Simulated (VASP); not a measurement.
## TcRu: single point with PBEsol

The system is TcRu.

```
CELL_PARAMETERS angstrom
2.72486 0.00000 0.00000
-1.36243 2.35980 0.00000
0.00000 0.00000 4.31289
ATOMIC_POSITIONS crystal
Tc 0.00000 0.00000 0.00000
Ru 0.33333 0.66667 0.50000
```

```
Program                : VASP 6.6.1
Task                   : single point
Functional             : PBEsol
Potentials or basis    : VASP PAW PBE potentials, release 64 (Tc_pv, Ru_pv)
Cutoff                 : 520 eV
k mesh                 : 14 × 14 × 8
Occupations            : fermi-dirac, width 0.05 eV
Spin                   : no spin polarisation
Dipole correction      : no
Further INCAR settings : ALGO = Normal; EDIFF = 1e-06; NBANDS = 20
```

The pressure is -5.9 GPa and the band gap on the k mesh is zero (an odd number of electrons rules out a gap without spin polarisation).

Stress tensor (GPa, compression positive):
```
-5.99  0.00  0.00
 0.00 -5.99  0.00
 0.00  0.00 -5.76
```

Levels at points of the mesh, in eV from the Fermi level:
```
           k point  band 12  band 13  band 14  band 15  band 16  band 17
(0.00, 0.00, 0.00)    -1.24    -1.24    -0.88    -0.88     1.55     2.00
(0.50, 0.00, 0.00)    -1.43    -0.95     1.73     2.74     3.10     4.66
(0.00, 0.00, 0.50)    -2.11    -2.11    -2.07     0.92     0.92     1.63
(0.50, 0.00, 0.50)    -0.08     0.69     1.23     1.83     3.10     3.68
```

It took 26 s on 1 thread of AMD EPYC 9R14 (Zen 4), on a shared host, peak memory 0.16 GiB.

Caveat: the pressure is far from zero, so the cell isn’t at rest at this level; the potentials were made for another functional, which shifts forces and pressure.
